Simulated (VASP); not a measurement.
# Na4Li12B in VASP: a series of runs, part 3 of 3

VASP 6.6.1.

## 6. Single point, PBE

The input, INCAR:

```
ALGO = Normal
EDIFF = 1E-6
ENCUT = 520
GGA = PE
ISIF = 2
ISMEAR = -1
LASPH = True
LCHARG = False
LREAL = Auto
LWAVE = False
NBANDS = 48
NELM = 80
PREC = Accurate
SIGMA = 0.05
```

The input, KPOINTS:

```
k-points
0
Gamma
  2 1 1
```

The input, POSCAR:

```
Na4Li12B
1.0
    6.5501640000      0.0000000000      0.0000000000
   -3.2750820000      9.8563510000      0.0000000000
    0.0000000000      0.0000000000     17.4057370000
Na Li B
4 12 1
Direct
    0.0000000000      0.0000000000      0.0574523216
    0.2887071880      0.6513972564      0.0940092339
    1.2370974474      0.2548306163      0.4151734569
    0.5293576212      0.6224818901      0.4558209744
    0.5617118979      0.7614481262      0.2469415687
    0.0559397328      0.8344873270      0.2332794067
    0.5000027480      0.0000000000      0.0574523216
    0.3887976448      0.2776078084      0.1018170044
    0.8888003928      0.2776078084      0.1018170044
    0.6524150022      0.5280250267      0.0939862529
    0.2128899744      0.8393268462      0.4190687243
    0.4709290310      0.9841776130      0.3140458804
    0.7573371903      0.2942163890      0.2837799974
    0.9328714612      0.6178047028      0.2130619347
    0.4042740781      0.5341733467      0.2689458079
    0.0230588001      0.5299222806      0.4047918224
    0.2499094074      0.7444844446      0.3343035690
```

Potentials or basis: VASP PAW PBE potentials, release 64 (Na_pv, Li_sv, B).

Run with:

```
$ cat potpaw_PBE.64/Na_pv/POTCAR potpaw_PBE.64/Li_sv/POTCAR potpaw_PBE.64/B/POTCAR > POTCAR
$ mpirun -np 1 vasp_std > vasp.out
```

OUTCAR:

```text
EDIFF = 1E-6
   ENCUT = 520
   GGA = PE
   ISIF = 2
   ISMEAR = -1
   LASPH = True
   LREAL = Auto
   NELM = 80
   PREC = Accurate

 ion  position               nearest neighbor table
   1  0.000  0.000  0.057-
   2  0.289  0.651  0.094-
   3  0.237  0.255  0.415-
   4  0.529  0.622  0.456-
   5  0.562  0.761  0.247-  15 2.29
   6  0.056  0.834  0.233-  14 2.17
   7  0.500  0.000  0.057-
   8  0.389  0.278  0.102-
   9  0.889  0.278  0.102-
  10  0.652  0.528  0.094-
  11  0.213  0.839  0.419-  17 1.83
  12  0.471  0.984  0.314-
  13  0.757  0.294  0.284-
  14  0.933  0.618  0.213-   6 2.17
  15  0.404  0.534  0.269-   5 2.29
  16  0.023  0.530  0.405-
  17  0.250  0.744  0.334-  11 1.83

  LATTYP: Found a base centered orthorhombic cell.
 ALAT       =     6.5501640000
 B/A-ratio  =     3.0094974721
 C/A-ratio  =     2.6572978936

[... 217 lines left out ...]
  band No.  band energies     occupation
      1     -49.3774      2.00000
      2     -49.2279      2.00000
      3     -49.1388      2.00000
      4     -49.0980      2.00000
      5     -49.0560      2.00000
      6     -48.7973      2.00000
[... 37 lines left out ...]
     44       0.3551      0.00000
     45       0.6009      0.00000

 k-point     2 :       0.5000    0.0000    0.0000
  band No.  band energies     occupation
      1     -49.3774      2.00000
      2     -49.2279      2.00000
      3     -49.1387      2.00000
      4     -49.0981      2.00000
      5     -49.0560      2.00000
      6     -48.7973      2.00000
[... 37 lines left out ...]
     44       0.2824      0.00000
     45       0.4412      0.00000
 [bands above 45 left out]

------------------------ aborting loop because EDIFF is reached ----------------------------------------

  FORCE on cell =-STRESS in cart. coord.  units (eV):
  Direction    XX          YY          ZZ          XY          YZ          ZX
  --------------------------------------------------------------------------------------
  -------------------------------------------------------------------------------------
  Total       -6.4115826     -1.2132330     -5.0846425     -0.1442902      2.5188549     -1.6933384
  in kB       -9.1414496     -1.7297927     -7.2495367     -0.2057248      3.5913108     -2.4143131
  external PRESSURE =      -6.0402596 kB  Pullay stress =       0.0000000 kB

 VOLUME and BASIS-vectors are now :
 -----------------------------------------------------------------------------
  energy-cutoff  :      520.00
  volume of cell :     1123.73
      direct lattice vectors                 reciprocal lattice vectors
     6.550164000  0.000000000  0.000000000     0.152667933  0.050728713  0.000000000
    -3.275082000  9.856351000  0.000000000     0.000000000  0.101457426  0.000000000
     0.000000000  0.000000000 17.405737000     0.000000000  0.000000000  0.057452322

 POSITION                                       TOTAL-FORCE (eV/Angst)
 -----------------------------------------------------------------------------------
      0.00000      0.00000      1.00000        -0.045794     -0.272702      0.109854
     -0.24230      6.42040      1.63630        -0.156904     -0.014685     -0.138265
      0.71844      2.51170      7.22640        -0.002327     -0.077010     -0.257092
      1.42870      6.13540      7.93390        -0.144921      0.218896     -0.486181
      1.18550      7.50510      4.29820        -0.195334      0.635521      0.031451
     -2.36660      8.22500      4.06040         0.384078      0.968880      0.625712
[... 9 lines left out ...]
     -1.58450      5.22310      7.04570         0.147360      0.392804     -0.569588
     -0.80130      7.33790      5.81880         0.947604     -1.435285     -2.508516
 -----------------------------------------------------------------------------------
    total drift:                               -0.006140     -0.000117     -0.013429

  FREE ENERGIE OF THE ION-ELECTRON SYSTEM (eV)
  ---------------------------------------------------
  free  energy   TOTEN  =       -26.6972585363 eV

  energy  without entropy=      -26.6589365233  energy(sigma->0) =      -26.67809753
```

Wall time 4.1 min (1 thread of Intel Xeon Platinum 8488C (Sapphire Rapids), shared host); peak memory 1 GiB.

Results:

| Item | Value |
| --- | --- |
| Free energy | -26.6973 eV |
| Largest force | 3.041 eV/Å |
| Band gap on the k mesh | zero (an odd number of electrons rules out a gap without spin polarisation) |

Forces on the atoms (eV/Å):
```
Na  -0.046 -0.273  0.110
Na  -0.157 -0.015 -0.138
Na  -0.002 -0.077 -0.257
Na  -0.145  0.219 -0.486
Li  -0.195  0.636  0.031
Li   0.384  0.969  0.626
Li   0.013  0.070  0.287
Li   0.003 -0.306  0.293
Li  -0.127  0.199  0.078
Li   0.252  0.383 -0.007
Li  -0.933  0.986  1.809
Li   0.011 -0.131 -0.066
Li  -0.030  0.175 -0.045
Li   0.239 -1.107  0.599
Li  -0.361 -0.686  0.245
Li   0.147  0.393 -0.570
B    0.948 -1.435 -2.509
```

Caveat: the k points lie up to 0.64 Å⁻¹ apart, too coarse for converged energies and pressures of a metal; the cutoff is under 1.25 times the usual one of these potentials, so pressure, stress and relaxed cells hold a basis-set (Pulay) error; the atoms stand as in a frame of molecular dynamics; there is no dipole correction, which matters where the two faces differ.

## 7. The runs side by side

```csv
cell,gap on the mesh (eV),largest force (eV/Å)
"as given, atomic positions A",none,0.90
"as given, atomic positions B",none,1.45
"as given, atomic positions C",none,1.22
"as given, atomic positions D",none,1.13
"as given, atomic positions E",none,3.04
```

Alike in all rows: task single point; level PBE; potentials or basis VASP PAW PBE potentials, release 64 (Na_pv, Li_sv, B); no spin polarisation; k mesh 2 × 1 × 1; cutoff (eV) 520; smearing fermi-dirac 0.05 eV.

Caveats: all runs use coarse meshes; the cutoff is under 1.25 times the usual one of these potentials, so pressure, stress and relaxed cells hold a basis-set (Pulay) error; there is no dipole correction, which matters where the two faces differ; the atoms stand as in a frame of molecular dynamics (at least some runs).

Total energies depend on the potentials used, so only differences within one code and one set of settings carry meaning.
